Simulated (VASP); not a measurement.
# The defect V_Rb in Rb2PtF6 (P-3m1), part 2 of 7

Aim: the formation energy and local structure of the defect V_Rb in Rb2PtF6 (P-3m1). The start is a computed cell from the Materials Project.

VASP 6.6.1, plane waves and PAW; the level of theory is named at each step.

So far. Step 2 (The host at zero pressure): The run ended after 5 ionic steps, 0.008 eV below its first step, once forces and stress met EDIFFG = -0.03. The relaxed cell has a = 5.965, c = 4.797 Å (conventional setting).

## (3) Screening in the host

Level of this step: PBEsol; plane waves and PAW (Rb_pv, Pt, F) (VASP).

Charged cells interact with their images through the host's screening, so the correction needs its dielectric constant.

The input, INCAR:

```
SYSTEM = Rb2PtF6
PREC = Accurate
ENCUT = 400
EDIFF = 1E-08
NELM = 120
ISMEAR = 0
SIGMA = 0.05
LREAL = .FALSE.
ALGO = Normal
GGA = PS
NBANDS = 42
LWAVE = .FALSE.
LCHARG = .FALSE.
KPAR = 4
LEPSILON = .TRUE.
IBRION = 8
NSW = 1
```

The input, POSCAR:

```
Rb2PtF6
1.0
    5.9654439501      0.0000000004      0.0000000000
   -2.9827219244      5.1662259203      0.0000000000
    0.0000000000      0.0000000000      4.7973520610
Rb Pt F
2 1 6
Direct
    0.3333333300      0.6666666700      0.7121175843
    0.6666666700      0.3333333300      0.2878824157
    0.0000000000      0.0000000000      0.0000000000
    0.8411202820      0.1588797180      0.7790774303
    0.8411202820      0.6822405640      0.7790774303
    0.3177594360      0.1588797180      0.7790774303
    0.1588797180      0.8411202820      0.2209225697
    0.1588797180      0.3177594360      0.2209225697
    0.6822405640      0.8411202820      0.2209225697
```

The input, KPOINTS:

```
Automatic mesh
0
Gamma
5 5 5
0 0 0
```

Potentials, in the order of the species: Rb_pv, Pt and F (PBE family, release 64).

Command:

```console
mpirun -np 4 vasp_std
```

The log of the run:

```text
[banner, memory and clock lines left out]
running    4 mpi-ranks, on    1 nodes
 distrk:  each k-point on    1 cores,    4 groups
 distr:  one band on    1 cores,    1 groups

 POSCAR found type information on POSCAR RbPtF
 POSCAR found :  3 types and       9 ions
 [... a notice as in an earlier step ...]

 LDA part: xc-table for (Slater+PW92), standard interpolation
 POSCAR, INCAR and KPOINTS ok, starting setup
 FFT: planning ... GRIDC
 FFT: planning ... GRID_SOFT
 FFT: planning ... GRID
 WAVECAR not read
 entering main loop
       N       E                     dE             d eps       ncg     rms          rms(c)
DAV:   1     0.467772299703E+03    0.46777E+03   -0.29297E+04  1604   0.120E+03
DAV:   2    -0.136235245528E+02   -0.48140E+03   -0.46454E+03  1946   0.331E+02
DAV:   3    -0.469618578971E+02   -0.33338E+02   -0.33161E+02  1862   0.916E+01
DAV:   4    -0.473055854748E+02   -0.34373E+00   -0.34319E+00  1856   0.982E+00
DAV:   5    -0.473099930153E+02   -0.44075E-02   -0.44049E-02  1998   0.102E+00    0.351E+01
DAV:   6    -0.404969502836E+02    0.68130E+01   -0.26951E+01  1646   0.329E+01    0.198E+01
DAV:   7    -0.401300123717E+02    0.36694E+00   -0.28160E+00  1670   0.114E+01    0.131E+01
DAV:   8    -0.400679062441E+02    0.62106E-01   -0.53853E-01  1836   0.579E+00    0.107E+00
DAV:   9    -0.400533862403E+02    0.14520E-01   -0.60631E-02  1840   0.151E+00    0.502E-01
DAV:  10    -0.400498858166E+02    0.35004E-02   -0.26735E-02  1804   0.114E+00    0.193E-01
DAV:  11    -0.400494778857E+02    0.40793E-03   -0.32933E-03  1828   0.364E-01    0.858E-02
DAV:  12    -0.400495437534E+02   -0.65868E-04   -0.88905E-05  1674   0.632E-02    0.266E-02
DAV:  13    -0.400495363079E+02    0.74455E-05   -0.66029E-05  1902   0.545E-02    0.666E-03
DAV:  14    -0.400495363677E+02   -0.59822E-07   -0.38709E-06  1748   0.116E-02    0.201E-03
DAV:  15    -0.400495364736E+02   -0.10588E-06   -0.29916E-07  1870   0.308E-03    0.168E-03
DAV:  16    -0.400495364501E+02    0.23501E-07   -0.50534E-08  1744   0.133E-03    0.583E-04
DAV:  17    -0.400495364619E+02   -0.11833E-07   -0.31656E-09  1276   0.389E-04    0.142E-04
DAV:  18    -0.400495364679E+02   -0.59918E-08   -0.74675E-10   896   0.180E-04
   1 F= -.40049536E+02 E0= -.40049536E+02  d E =-.273769E-19
 Linear response reoptimize wavefunctions to high precision
DAV:   1    -0.400495364685E+02   -0.54479E-09   -0.16440E-10   886   0.802E-05
DAV:   2    -0.400495364685E+02    0.20009E-10   -0.29805E-11   888   0.233E-05
 Linear response G [H, r] |phi>, progress :
  Direction:   1
       N       E                     dE             d eps       ncg     rms
RMM:   1    -0.278586478043E+03   -0.27859E+03   -0.24078E+02  2982   0.117E+02
RMM:   2    -0.261528932511E+03    0.17058E+02   -0.33830E+01  2588   0.213E+01
RMM:   3    -0.261135745664E+03    0.39319E+00   -0.72743E-01  2750   0.316E+00
RMM:   4    -0.261143040190E+03   -0.72945E-02   -0.17016E-02  2783   0.456E-01
RMM:   5    -0.261143040250E+03   -0.59787E-07   -0.87481E-04  2790   0.946E-02
RMM:   6    -0.261143048512E+03   -0.82625E-05   -0.83347E-05  2831   0.239E-02
RMM:   7    -0.261143048069E+03    0.44306E-06   -0.19684E-05  2844   0.790E-03
RMM:   8    -0.261143048303E+03   -0.23374E-06   -0.47710E-05  2671   0.370E-03
RMM:   9    -0.261143048188E+03    0.11508E-06   -0.73281E-05  2560   0.244E-03
RMM:  10    -0.261143047368E+03    0.81952E-06   -0.45840E-05  2356   0.202E-03
RMM:  11    -0.261143048471E+03   -0.11030E-05   -0.29391E-03  2272   0.186E-03
RMM:  12    -0.261143048239E+03    0.23188E-06   -0.30941E-03  2206   0.181E-03
RMM:  13    -0.261143048048E+03    0.19175E-06   -0.30850E-03  2186   0.180E-03
RMM:  14    -0.261143047992E+03    0.55542E-07   -0.30958E-03  2116   0.179E-03
 Linear response G [H, r] |phi>, progress :
  Direction:   2
       N       E                     dE             d eps       ncg     rms
RMM:   1    -0.278082888869E+03   -0.27808E+03   -0.23852E+02  2978   0.117E+02
RMM:   2    -0.261210749938E+03    0.16872E+02   -0.33209E+01  2592   0.212E+01
RMM:   3    -0.260848186887E+03    0.36256E+00   -0.72056E-01  2747   0.317E+00
RMM:   4    -0.260855868711E+03   -0.76818E-02   -0.17239E-02  2778   0.459E-01
RMM:   5    -0.260855887773E+03   -0.19062E-04   -0.87761E-04  2785   0.953E-02
RMM:   6    -0.260855897127E+03   -0.93538E-05   -0.56822E-05  2811   0.237E-02
RMM:   7    -0.260855896964E+03    0.16330E-06    0.41295E-06  2841   0.756E-03
RMM:   8    -0.260855897315E+03   -0.35129E-06   -0.70132E-06  2683   0.321E-03
RMM:   9    -0.260855897233E+03    0.81818E-07   -0.20121E-05  2546   0.194E-03
RMM:  10    -0.260855897302E+03   -0.68670E-07   -0.10109E-04  2347   0.153E-03
RMM:  11    -0.260855897349E+03   -0.47712E-07    0.99462E-05  2268   0.140E-03
RMM:  12    -0.260855897867E+03   -0.51801E-06   -0.91362E-05  2186   0.135E-03
RMM:  13    -0.260855897324E+03    0.54347E-06   -0.65773E-05  2139   0.134E-03
RMM:  14    -0.260855897793E+03   -0.46942E-06    0.18125E-05  2112   0.133E-03
 Linear response G [H, r] |phi>, progress :
  Direction:   3
       N       E                     dE             d eps       ncg     rms
RMM:   1    -0.273692826177E+03   -0.27369E+03   -0.21372E+02  2934   0.116E+02
RMM:   2    -0.262547233402E+03    0.11146E+02   -0.30293E+01  2572   0.200E+01
RMM:   3    -0.262189022663E+03    0.35821E+00   -0.60180E-01  2728   0.287E+00
RMM:   4    -0.262194894407E+03   -0.58717E-02   -0.12573E-02  2785   0.396E-01
RMM:   5    -0.262194905239E+03   -0.10832E-04   -0.61224E-04  2798   0.790E-02
RMM:   6    -0.262194908323E+03   -0.30844E-05   -0.48594E-05  2818   0.195E-02
RMM:   7    -0.262194909268E+03   -0.94523E-06   -0.22470E-05  2837   0.650E-03
RMM:   8    -0.262194909537E+03   -0.26909E-06   -0.19480E-05  2607   0.321E-03
RMM:   9    -0.262194909230E+03    0.30721E-06   -0.17095E-05  2405   0.227E-03
RMM:  10    -0.262194908629E+03    0.60105E-06    0.17618E-05  2163   0.195E-03
RMM:  11    -0.262194908575E+03    0.54025E-07    0.81277E-04  2085   0.184E-03
RMM:  12    -0.262194908772E+03   -0.19640E-06    0.23859E-04  2045   0.180E-03
RMM:  13    -0.262194908736E+03    0.35804E-07    0.35015E-04  2001   0.179E-03
 Linear response to external field (no local field effect), progress :
  Direction:   1
       N       E                     dE             d eps       ncg     rms          rms(c)
RMM:   1    -0.823950021718E+00   -0.82395E+00   -0.31835E+00  3161   0.419E+00
RMM:   2    -0.830301217527E+00   -0.63512E-02   -0.28653E-02  2655   0.642E-01
RMM:   3    -0.830499407599E+00   -0.19819E-03   -0.72994E-04  2757   0.912E-02
RMM:   4    -0.830508982619E+00   -0.95750E-05   -0.27048E-05  2768   0.177E-02
[...]
RMM:   2    -0.567955043481E-01   -0.59109E-03   -0.21062E-03  2484   0.133E-01    0.272E-02
RMM:   3    -0.568055112436E-01   -0.10007E-04   -0.57717E-05  2746   0.252E-02    0.132E-02
RMM:   4    -0.568220744273E-01   -0.16563E-04   -0.69843E-06  2786   0.103E-02    0.617E-03
RMM:   5    -0.568312968392E-01   -0.92224E-05   -0.95191E-07  2783   0.374E-03    0.245E-03
RMM:   6    -0.568349941570E-01   -0.36973E-05   -0.11713E-07  2792   0.150E-03    0.407E-04
RMM:   7    -0.568352327942E-01   -0.23864E-06   -0.10769E-08  2805   0.304E-04    0.204E-04
RMM:   8    -0.568354896620E-01   -0.25687E-06   -0.40579E-09  2800   0.160E-04    0.559E-05
RMM:   9    -0.568356456904E-01   -0.15603E-06   -0.19342E-09  2702   0.631E-05    0.216E-05
RMM:  10    -0.568357013091E-01   -0.55619E-07   -0.17336E-09  2810   0.363E-05    0.640E-06
RMM:  11    -0.568357209447E-01   -0.19636E-07   -0.20996E-09  2764   0.221E-05    0.189E-06
RMM:  12    -0.568357232889E-01   -0.23443E-08   -0.21729E-09  2473   0.166E-05    0.596E-07
 first order change of Fermi-energy   0.50745E+00
 force on displaced ion       1 direction 3 :  -0.000  -0.000  -1.339
 Born effective charge ion    1 direction 3 :  -0.000   0.000   1.253
 Linear response progress:
  Degree of freedom:   3/  6
       N       E                     dE             d eps       ncg     rms          rms(c)
RMM:   1    -0.264808535931E+00   -0.26481E+00   -0.17671E-01  7929   0.215E+00
RMM:   2    -0.246845434198E+00    0.17963E-01   -0.28261E-02  5073   0.576E-01    0.416E-01
RMM:   3    -0.244215492474E+00    0.26299E-02   -0.40649E-03  5513   0.231E-01    0.257E-01
RMM:   4    -0.243756568715E+00    0.45892E-03   -0.18371E-03  5664   0.184E-01    0.118E-01
RMM:   5    -0.244126011993E+00   -0.36944E-03   -0.28708E-04  5692   0.613E-02    0.413E-02
RMM:   6    -0.244305892468E+00   -0.17988E-03   -0.10092E-04  5497   0.346E-02    0.638E-03
RMM:   7    -0.244297029007E+00    0.88635E-05   -0.72761E-05  5685   0.101E-02    0.235E-03
RMM:   8    -0.244292504012E+00    0.45250E-05    0.57346E-06  5625   0.370E-03    0.885E-04
RMM:   9    -0.244294166028E+00   -0.16620E-05   -0.50428E-06  5575   0.116E-03    0.262E-04
RMM:  10    -0.244293953601E+00    0.21243E-06   -0.88531E-07  5583   0.433E-04    0.690E-05
RMM:  11    -0.244294238991E+00   -0.28539E-06   -0.83416E-07  5765   0.914E-05    0.424E-05
RMM:  12    -0.244294415302E+00   -0.17631E-06   -0.55178E-08  5731   0.579E-05    0.496E-06
RMM:  13    -0.244294454980E+00   -0.39678E-07   -0.12535E-07  5986   0.212E-05    0.312E-06
RMM:  14    -0.244294456205E+00   -0.12247E-08   -0.14214E-07  6038   0.138E-05    0.226E-06
RMM:  15    -0.244294446644E+00    0.95602E-08   -0.16305E-07  6073   0.124E-05    0.530E-07
RMM:  16    -0.244294445758E+00    0.88625E-09   -0.16620E-07  5802   0.117E-05    0.326E-07
RMM:  17    -0.244294446242E+00   -0.48385E-09   -0.18282E-07  4801   0.112E-05    0.128E-07
RMM:  18    -0.244294446665E+00   -0.42251E-09   -0.18326E-07  4842   0.112E-05    0.246E-08
 first order change of Fermi-energy  -0.27773E-05
 force on displaced ion       3 direction 1 : -54.752  -0.000   0.000
 Born effective charge ion    3 direction 1 :   2.709   0.000   0.000
 Linear response progress:
  Degree of freedom:   4/  6
       N       E                     dE             d eps       ncg     rms          rms(c)
RMM:   1    -0.264687908006E+00   -0.26469E+00   -0.20100E-01  3889   0.212E+00
RMM:   2    -0.246845115176E+00    0.17843E-01   -0.22721E-02  2486   0.530E-01    0.410E-01
RMM:   3    -0.244349120036E+00    0.24960E-02   -0.36205E-03  2592   0.222E-01    0.247E-01
RMM:   4    -0.244003997902E+00    0.34512E-03   -0.18985E-03  2695   0.183E-01    0.109E-01
RMM:   5    -0.244362316906E+00   -0.35832E-03   -0.22628E-04  2680   0.561E-02    0.427E-02
RMM:   6    -0.244528319302E+00   -0.16600E-03   -0.78977E-05  2669   0.333E-02    0.664E-03
RMM:   7    -0.244518850479E+00    0.94688E-05   -0.53591E-06  2755   0.922E-03    0.229E-03
RMM:   8    -0.244508322729E+00    0.10528E-04   -0.48447E-07  2736   0.334E-03    0.945E-04
RMM:   9    -0.244509324566E+00   -0.10018E-05   -0.14694E-07  2726   0.126E-03    0.270E-04
RMM:  10    -0.244509578141E+00   -0.25358E-06    0.45849E-08  2652   0.463E-04    0.633E-05
RMM:  11    -0.244509901060E+00   -0.32292E-06    0.71525E-08  2786   0.676E-05    0.424E-05
RMM:  12    -0.244510033022E+00   -0.13196E-06    0.24348E-08  2789   0.488E-05    0.404E-06
RMM:  13    -0.244510044129E+00   -0.11107E-07    0.76507E-08  2871   0.176E-05    0.541E-06
RMM:  14    -0.244510033233E+00    0.10896E-07    0.28538E-08  2620   0.103E-05    0.319E-06
RMM:  15    -0.244510024840E+00    0.83935E-08    0.40064E-09  2554   0.106E-05    0.232E-07
 first order change of Fermi-energy   0.32292E-03
 force on displaced ion       3 direction 3 :  -0.000   0.000 -47.513
 Born effective charge ion    3 direction 3 :  -0.000  -0.000   2.337
 Linear response progress:
  Degree of freedom:   5/  6
       N       E                     dE             d eps       ncg     rms          rms(c)
RMM:   1    -0.536050627980E+00   -0.53605E+00    0.68160E-01 10045   0.327E+00
RMM:   2    -0.533544035656E+00    0.25066E-02   -0.80235E-03  8118   0.418E-01    0.455E-01
RMM:   3    -0.534313032249E+00   -0.76900E-03   -0.91857E-04  8972   0.134E-01    0.253E-01
RMM:   4    -0.535398726678E+00   -0.10857E-02   -0.20079E-04  8132   0.716E-02    0.506E-02
RMM:   5    -0.535588026541E+00   -0.18930E-03   -0.18971E-05  9212   0.205E-02    0.117E-02
RMM:   6    -0.535551606519E+00    0.36420E-04   -0.20419E-06  9241   0.762E-03    0.376E-03
RMM:   7    -0.535520066702E+00    0.31540E-04    0.41897E-07  9174   0.251E-03    0.160E-03
RMM:   8    -0.535503061097E+00    0.17006E-04    0.10312E-08  9208   0.149E-03    0.408E-04
RMM:   9    -0.535503128278E+00   -0.67182E-07   -0.11399E-06  9263   0.609E-04    0.198E-04
RMM:  10    -0.535503862700E+00   -0.73442E-06   -0.41973E-08  9140   0.285E-04    0.549E-05
RMM:  11    -0.535503798248E+00    0.64452E-07   -0.24558E-07  9258   0.797E-05    0.235E-05
RMM:  12    -0.535503849534E+00   -0.51286E-07    0.36087E-09  9342   0.499E-05    0.816E-06
RMM:  13    -0.535503863329E+00   -0.13795E-07    0.17347E-08  9622   0.349E-05    0.318E-06
RMM:  14    -0.535503859311E+00    0.40182E-08   -0.24713E-08  9384   0.308E-05    0.154E-06
 first order change of Fermi-energy   0.49948E-01
 force on displaced ion       4 direction 1 : -11.801   5.156  -7.081
 Born effective charge ion    4 direction 1 :  -1.069   0.309  -0.419
 Linear response progress:
  Degree of freedom:   6/  6
       N       E                     dE             d eps       ncg     rms          rms(c)
RMM:   1    -0.536021718745E+00   -0.53602E+00    0.63913E-01  6056   0.323E+00
RMM:   2    -0.533639199896E+00    0.23825E-02   -0.74883E-03  4913   0.393E-01    0.350E-01
RMM:   3    -0.534477725546E+00   -0.83853E-03   -0.61126E-04  5530   0.113E-01    0.196E-01
RMM:   4    -0.535665906710E+00   -0.11882E-02   -0.15480E-04  5308   0.634E-02    0.356E-02
RMM:   5    -0.535868453899E+00   -0.20255E-03   -0.10888E-05  5684   0.156E-02    0.906E-03
RMM:   6    -0.535856696897E+00    0.11757E-04   -0.15286E-06  5707   0.569E-03    0.319E-03
RMM:   7    -0.535834117918E+00    0.22579E-04    0.91570E-07  5673   0.205E-03    0.123E-03
RMM:   8    -0.535823681439E+00    0.10436E-04   -0.74687E-08  5674   0.107E-03    0.328E-04
RMM:   9    -0.535823398681E+00    0.28276E-06    0.29888E-07  5519   0.357E-04    0.131E-04
RMM:  10    -0.535823825563E+00   -0.42688E-06   -0.28709E-08  5575   0.224E-04    0.440E-05
RMM:  11    -0.535823746033E+00    0.79530E-07    0.25484E-09  5791   0.747E-05    0.178E-05
RMM:  12    -0.535823827728E+00   -0.81695E-07    0.27834E-09  5809   0.387E-05    0.428E-06
RMM:  13    -0.535823839441E+00   -0.11713E-07   -0.63044E-09  5829   0.263E-05    0.177E-06
RMM:  14    -0.535823837262E+00    0.21794E-08   -0.40979E-09  5452   0.236E-05    0.531E-07
 first order change of Fermi-energy   0.23157E+00
 force on displaced ion       4 direction 3 :  -7.082   4.089  -8.274
 Born effective charge ion    4 direction 3 :  -0.434   0.251  -0.794
 Born effective charges drift removed
 Linear response finished
```

Elapsed: 21 min, on 4 MPI ranks of AMD EPYC 7R43, shared host; peak memory 3.2 GiB; 83 min of CPU time.

[end of part 2 of 7]

[Lines on the potential files, build, host, timing and source positions are cut from VASP's logs without a mark.]

[Logs are printed without paths, hosts, clocks, repeated set-up lines and the standing remarks that a program may print on its own settings, such as how far it seeks lower states.]

[Hosts, paths, dates, database ids (printed as entryN), source tags and the programs' standing remarks are cut or masked in the printed files.]

[In band tables of VASP the shares of atoms and orbitals are scaled to a sum of 1 inside the atoms' spheres.]

[Runs that stopped without an error message from VASP are left out.]
